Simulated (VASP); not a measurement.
# Ti (P6/mmm) in VASP: further runs, part 2 of 2

VASP 6.6.1. The steps go on from the part before.

## (4) Single point, PBE (Ti -> Si on all its sites, cell and atoms relaxed)

File INCAR:

```
SYSTEM = Si
  PREC = Accurate
  ENCUT = 520
  EDIFF = 1E-7
  ISMEAR = 0
  SIGMA = 0.1
  LREAL = .False.
  LASPH = .True.
  NELM = 60
  ALGO = Normal
  ISIF = 2
  LWAVE = .False.
  LCHARG = .True.
  GGA = PE
  LELF = .True.
  LVHAR = .True.
  NBANDS = 13
```

File KPOINTS:

```
regular mesh
0
Gamma
  6 6 8
  0 0 0
```

File POSCAR:

```
Si
1.0
    4.4234577473      0.0000000000      0.0000000000
   -2.2117288736      3.8308267817      0.0000000000
    0.0000000000      0.0000000000      2.6195651639
Si
3
Direct
    0.0000000000      0.0000000000      0.0000000000
    0.3333333333      0.6666666667      0.5000000000
    0.6666666667      0.3333333333      0.5000000000
```

Potentials or basis: VASP PAW PBE potentials, release 64 (Si).

Command:

```console
> cat potpaw_PBE.64/Si/POTCAR > POTCAR
> mpirun -np 1 vasp_std > vasp.out
```

OUTCAR:

```text
SYSTEM = Si
   PREC = Accurate
   ENCUT = 520
   EDIFF = 1E-7
   ISMEAR = 0
   LREAL = .False.
   LASPH = .True.
   NELM = 60
   ISIF = 2
   GGA = PE

 ion  position               nearest neighbor table
   1  0.000  0.000  0.000-   2 2.87   3 2.87   2 2.87   3 2.87   2 2.87   2 2.87   3 2.87   3 2.87
                             3 2.87   3 2.87   2 2.87   2 2.87
   2  0.333  0.667  0.500-   3 2.55   3 2.55   3 2.55   1 2.87   1 2.87   1 2.87   1 2.87   1 2.87
                             1 2.87
   3  0.667  0.333  0.500-   2 2.55   2 2.55   2 2.55   1 2.87   1 2.87   1 2.87   1 2.87   1 2.87
                             1 2.87

  LATTYP: Found a hexagonal cell.
 ALAT       =     4.4234577473
 C/A-ratio  =     0.5921985274

  Lattice vectors:

 A1 = (   4.4234577473,   0.0000000000,   0.0000000000)
 A2 = (  -2.2117288736,   3.8308267817,   0.0000000000)
 A3 = (   0.0000000000,   0.0000000000,   2.6195651639)

Analysis of symmetry for initial positions (statically):
=====================================================================
 Subroutine PRICEL returns:
 Original cell was already a primitive cell.

 Routine SETGRP: Setting up the symmetry group for a
 hexagonal supercell.

 Subroutine GETGRP returns: Found 24 space group operations
 (whereof 24 operations were pure point group operations)
 out of a pool of 24 trial point group operations.

The static configuration has the point symmetry D_6h.

Analysis of symmetry for dynamics (positions and initial velocities):
=====================================================================
 Subroutine PRICEL returns:
 Original cell was already a primitive cell.

 Routine SETGRP: Setting up the symmetry group for a
 hexagonal supercell.

 Subroutine GETGRP returns: Found 24 space group operations
 (whereof 24 operations were pure point group operations)
 out of a pool of 24 trial point group operations.

The dynamic configuration has the point symmetry D_6h.

 Subroutine INISYM returns: Found 24 space group operations
 (whereof 24 operations are pure point group operations),
 and found     1 'primitive' translations

----------------------------------------------------------------------------------------

                                     Primitive cell

  volume of cell :      44.3898

  direct lattice vectors                    reciprocal lattice vectors
     4.423457747  0.000000000  0.000000000     0.226067492  0.130520128  0.000000000
    -2.211728874  3.830826782  0.000000000     0.000000000  0.261040255  0.000000000
     0.000000000  0.000000000  2.619565164     0.000000000  0.000000000  0.381742746

  length of vectors
     4.423457747  4.423457747  2.619565164     0.261040255  0.261040255  0.381742746

  position of ions in fractional coordinates (direct lattice)
     0.000000000  0.000000000  0.000000000
     0.333333333  0.666666667  0.500000000
     0.666666667  0.333333333  0.500000000

  ion indices of the primitive-cell ions
   primitive index   ion index
                 1           1
                 2           2
                 3           3

----------------------------------------------------------------------------------------

 KPOINTS: regular mesh

Automatic generation of k-mesh.
 Grid dimensions read from file:
 generate k-points for:    6    6    8
[... 44 lines left out ...]
  0.333333  0.000000  0.375000     12.000000
 [... further k-points ...]
   k-points           NKPTS =     35   k-points in BZ     NKDIM =     35   number of bands    NBANDS=     13
   number of dos      NEDOS =    301   number of ions     NIONS =      3
   total plane-waves  NPLWV =  25920
   dimension x,y,z NGX =    36 NGY =   36 NGZ =   20
   dimension x,y,z NGXF=    72 NGYF=   72 NGZF=   40
   ions per type =               3
   NGX,Y,Z   is equivalent  to a cutoff of  13.53, 13.53, 12.69 a.u.
   NGXF,Y,Z  is equivalent  to a cutoff of  27.06, 27.06, 25.39 a.u.
 SYSTEM =  Si
   PREC   = accura    normal or accurate (medium, high low for compatibility)
   ISTART =      0    job   : 0-new  1-cont  2-samecut
   ICHARG =      2    charge: 1-file 2-atom 10-const
   ISPIN  =      1    spin polarized calculation?
   LNONCOLLINEAR =      F non collinear calculations
   LSORBIT =      F    spin-orbit coupling
   LASPH  =      T    aspherical Exc in radial PAW
   ENCUT  =  520.0 eV  38.22 Ry    6.18 a.u.   8.22  8.22  4.87*2*pi/ulx,y,z
   NELM   =     60;   NELMIN=  2; NELMDL= -5     # of ELM steps
   EDIFF  = 0.1E-06   stopping-criterion for ELM
   LREAL  =      F    real-space projection
   EDIFFG = 0.1E-05   stopping-criterion for IOM
   NSW    =      0    number of steps for IOM
   IBRION =     -1    ionic relax: 0-MD 1-quasi-New 2-CG
   NFREE  =      0    steps in history (QN), initial steepest desc. (CG)
   ISIF   =      2    stress and relaxation
   ISYM   =      2    0-nonsym 1-usesym 2-fastsym
   POTIM  = 0.5000    time-step for ionic-motion
   TEBEG  =    0.0;   TEEND  =   0.0 temperature during run
   PSTRESS=    0.0 pullay stress
   NELECT =      12.0000    total number of electrons
   NUPDOWN=      -1.0000    fix difference up-down
   EMIN   =  10.00;   EMAX   =-10.00  energy-range for DOS
   EFERMI =   0.00;   METHOD = LEGACY
   ISMEAR =     0;   SIGMA  =   0.10  broadening in eV -4-tet -1-fermi 0-gaus
   EFERMI_NEDOS =   21; number of points for ismear=-14 and -15
   IALGO  =     38    algorithm
   IMIX   =      4    mixing-type and parameters
     AMIX     =   0.40;   BMIX     =  1.00
     AMIX_MAG =   1.60;   BMIX_MAG =  1.00
  volume/ion in A,a.u.               =      14.80        99.85
  Fermi-wavevector in a.u.,A,eV,Ry     =   1.058540  2.000351 15.245430  1.120507
  Thomas-Fermi vector in A             =   2.193853
   LORBIT       =      0    0 simple, 1 ext, 2 COOP (PROOUT), +10 PAW based schemes
   GGA     = PE    functional components
   LHFCALC =     F    Hartree Fock is set to
   AEXX    =    0.0000 exact exchange contribution
   IVDW    =     0    specifies the selected vdW correction
   LEPSILON=     F    determine dielectric tensor
   LRPA    =     F    only Hartree local field effects (RPA)
 non-spin polarized calculation
 Gauss-broadening in eV      SIGMA  =   0.10
  energy-cutoff  :      520.00
  volume of cell :       44.39
 maximum number of plane-waves:      1218
 NGX is ok and might be reduce to    36
   NGX = 17   NGY = 17   NGZ =  9

 number of electron      12.0000000 magnetization

 Free energy of the ion-electron system (eV)
  ---------------------------------------------------
  ext. energy  EPLUGINS =         0.00000000
  ---------------------------------------------------
  free energy    TOTEN  =       -14.78866518 eV

  energy without entropy =      -14.78058347  energy(sigma->0) =      -14.78462433

 E-fermi :   9.6946     XC(G=0): -11.0954

 val. band max:        9.6812829612   @ k =   0.3333   0.0000   0.0000
 cond. band min:       9.7149534035   @ k =   0.3333   0.1667   0.2500
 fundamental gap:      0.0336704423
 Fermi energy:         9.6945781465

 k-point     1 :       0.0000    0.0000    0.0000
  band No.  band energies     occupation
      1      -4.3825      2.00000
      2       4.6896      2.00000
      3       4.9068      2.00000
      4       5.4886      2.00000
      5       5.4886      2.00000
      6       5.6073      2.00000
      7       5.6073      2.00000
      8      15.0145      0.00000
      9      16.6750      0.00000
     10      20.6882      0.00000
     11      20.6882      0.00000
     12      21.5063      0.00000
     13      21.6875      0.00000
[... 354 lines left out ...]
  band No.  band energies     occupation
      1      -0.3728      2.00000
      2       2.8297      2.00000
      3       4.8401      2.00000
      4       5.7775      2.00000
      5       6.1803      2.00000
      6       7.9060      2.00000
      7      10.4359      0.00000
      8      10.9688      0.00000
      9      12.2822      0.00000
     10      13.0417      0.00000
     11      15.2777      0.00000
     12      16.0094      0.00000
     13      17.8803      0.00000

 [... further k-points ...]
[... 5 lines left out ...]
  --------------------------------------------------------------------------------------
  -------------------------------------------------------------------------------------
  Total       -0.0038138     -0.0038138     -0.0456406     -0.0000000      0.0000000      0.0000000
  in kB       -0.1376516     -0.1376516     -1.6473228     -0.0000000      0.0000000      0.0000000
  external PRESSURE =      -0.6408753 kB  Pullay stress =       0.0000000 kB

 VOLUME and BASIS-vectors are now :
 -----------------------------------------------------------------------------
  energy-cutoff  :      520.00
  volume of cell :       44.39
      direct lattice vectors                 reciprocal lattice vectors
     4.423457747  0.000000000  0.000000000     0.226067492  0.130520128  0.000000000
    -2.211728874  3.830826782  0.000000000     0.000000000  0.261040255  0.000000000
     0.000000000  0.000000000  2.619565164     0.000000000  0.000000000  0.381742746

 POSITION                                       TOTAL-FORCE (eV/Angst)
 -----------------------------------------------------------------------------------
      0.00000      0.00000      0.00000        -0.000000      0.000000      0.000000
     -0.00000      2.55388      1.30978        -0.000000      0.000000      0.000000
      2.21173      1.27694      1.30978         0.000000     -0.000000      0.000000
 -----------------------------------------------------------------------------------
    total drift:                               -0.000000     -0.000000     -0.000000

  FREE ENERGIE OF THE ION-ELECTRON SYSTEM (eV)
  ---------------------------------------------------
  free  energy   TOTEN  =       -14.7886651770 eV

  energy  without entropy=      -14.7805834735  energy(sigma->0) =      -14.78462433
```

OSZICAR:

```text
N       E                     dE             d eps       ncg     rms          rms(c)
DAV:   1     0.113719898079E+02    0.11372E+02   -0.47551E+03   918   0.748E+02
DAV:   2    -0.140456398620E+02   -0.25418E+02   -0.23712E+02  1155   0.110E+02
DAV:   3    -0.148493339052E+02   -0.80369E+00   -0.79760E+00  1192   0.159E+01
DAV:   4    -0.148538003809E+02   -0.44665E-02   -0.44633E-02  1098   0.149E+00
DAV:   5    -0.148538296434E+02   -0.29263E-04   -0.29261E-04  1144   0.104E-01    0.453E+00
DAV:   6    -0.148074760636E+02    0.46354E-01   -0.45296E-02  1121   0.955E-01    0.256E+00
DAV:   7    -0.147894188918E+02    0.18057E-01   -0.25395E-02  1070   0.785E-01    0.235E-01
DAV:   8    -0.147887127099E+02    0.70618E-03   -0.16797E-03  1125   0.217E-01    0.124E-01
DAV:   9    -0.147886666096E+02    0.46100E-04   -0.20681E-04  1086   0.820E-02    0.718E-02
DAV:  10    -0.147886653437E+02    0.12659E-05   -0.28605E-06  1191   0.115E-02    0.381E-02
DAV:  11    -0.147886655195E+02   -0.17580E-06   -0.61250E-07  1118   0.405E-03    0.526E-03
DAV:  12    -0.147886652119E+02    0.30756E-06   -0.57637E-08   670   0.123E-03    0.142E-03
DAV:  13    -0.147886651770E+02    0.34965E-07   -0.14110E-08   625   0.624E-04
   1 F= -.14788665E+02 E0= -.14784624E+02  d E =-.808170E-02
```

Run time: 11 s. Hardware: 1 thread of Intel Xeon Platinum 8488C (Sapphire Rapids), shared host; peak memory 0.16 GiB.

Results:

| Item | Value |
| --- | --- |
| Free energy | -14.7887 eV |
| Pressure | -0.1 GPa |
| Band gap on the k mesh | none (metal or under the smearing width) |
